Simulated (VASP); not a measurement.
Runs of VASP 6.6.1 on EuAl4Si2Rh. The structure is tetragonal, space group P4/mmm (No. 123). The conventional cell has a = 4.176 Å, b = 4.176 Å, c = 8.289 Å, α = 90.00°, β = 90.00°, γ = 90.00°. Eu (site symmetry 4/mmm) has 8 Si at 3.18 Å and 8 Al at 3.45 Å as nearest neighbours. Al (site symmetry 2mm) is surrounded by 2 Rh at 2.51 Å and 2 Si at 2.61 Å and 1 Al at 2.79 Å. Around Si (site symmetry 4mm) lie 1 Si at 2.36 Å and 4 Al at 2.61 Å. Rh (site symmetry 4/mmm) is surrounded by 8 Al at 2.51 Å. 

```csv
level,potentials or basis,U,k mesh,cutoff (eV),gap on the mesh (eV),pressure (GPa),moment (μB),largest force (eV/Å)
r2SCAN,"VASP PAW PBE potentials, release 64 (Eu, Al, Si, Rh_pv)",-,6 × 6 × 3,520,none,-1.2,6.80,0.08
PBEsol+U,"VASP PAW PBE potentials, release 64 (Eu, Al, Si, Rh)",Eu f U = 6.0 eV,6 × 6 × 3,500,none,-1.3,7.00,0.02
PBEsol+U,"VASP PAW PBE potentials, release 64 (Eu, Al, Si, Rh_pv)",Eu f U = 6.0 eV,8 × 8 × 4,520,none,-1.4,7.02,0.02
PBEsol+U,"VASP PAW PBE potentials, release 64 (Eu, Al, Si, Rh_pv)",Eu f U = 6.0 eV,6 × 6 × 3,600,none,-1.3,7.00,0.01
PBE+U,"VASP PAW PBE potentials, release 64 (Eu, Al, Si, Rh_pv)",Eu f U = 6.0 eV,6 × 6 × 3,520,none,(a),7.00,(b)
PBEsol+U,"VASP PAW PBE potentials, release 64 (Eu, Al, Si, Rh_pv)",Eu f U = 6.0 eV,6 × 6 × 3,700,none,-1.3,7.00,0.01
```

Alike in all rows: task electric field gradients; spin collinear, ferromagnetic start; cell as given; smearing fermi-dirac 0.02 eV.

Task: Fill in the values left out.

Result: (a) 1.4; (b) 0.09.

Caveats: spin-orbit coupling is left out, which moves the levels of the heavy elements; the PAW data sets were made with another functional, which shifts forces and pressure a little (some runs); without U or exact exchange the f levels are misplaced, which can close gaps and shift moments and volumes (some runs).

A k mesh can miss the band edges, and the runs leave out spin-orbit coupling on Eu, Rh.

A gap of «none» marks a metal or a gap under the smearing width.

The runs don't all hold the same shells in valence.

Cost: 6 timed runs behind this (inputs of 8 atoms) took 2.4 to 9.6 min of wall time each (median 4.4 min), on one MPI rank of Intel Xeon 6975P-C (Granite Rapids). Launch command: `mpirun -np 1 vasp_std > vasp.out`. The hosts were shared with other jobs.
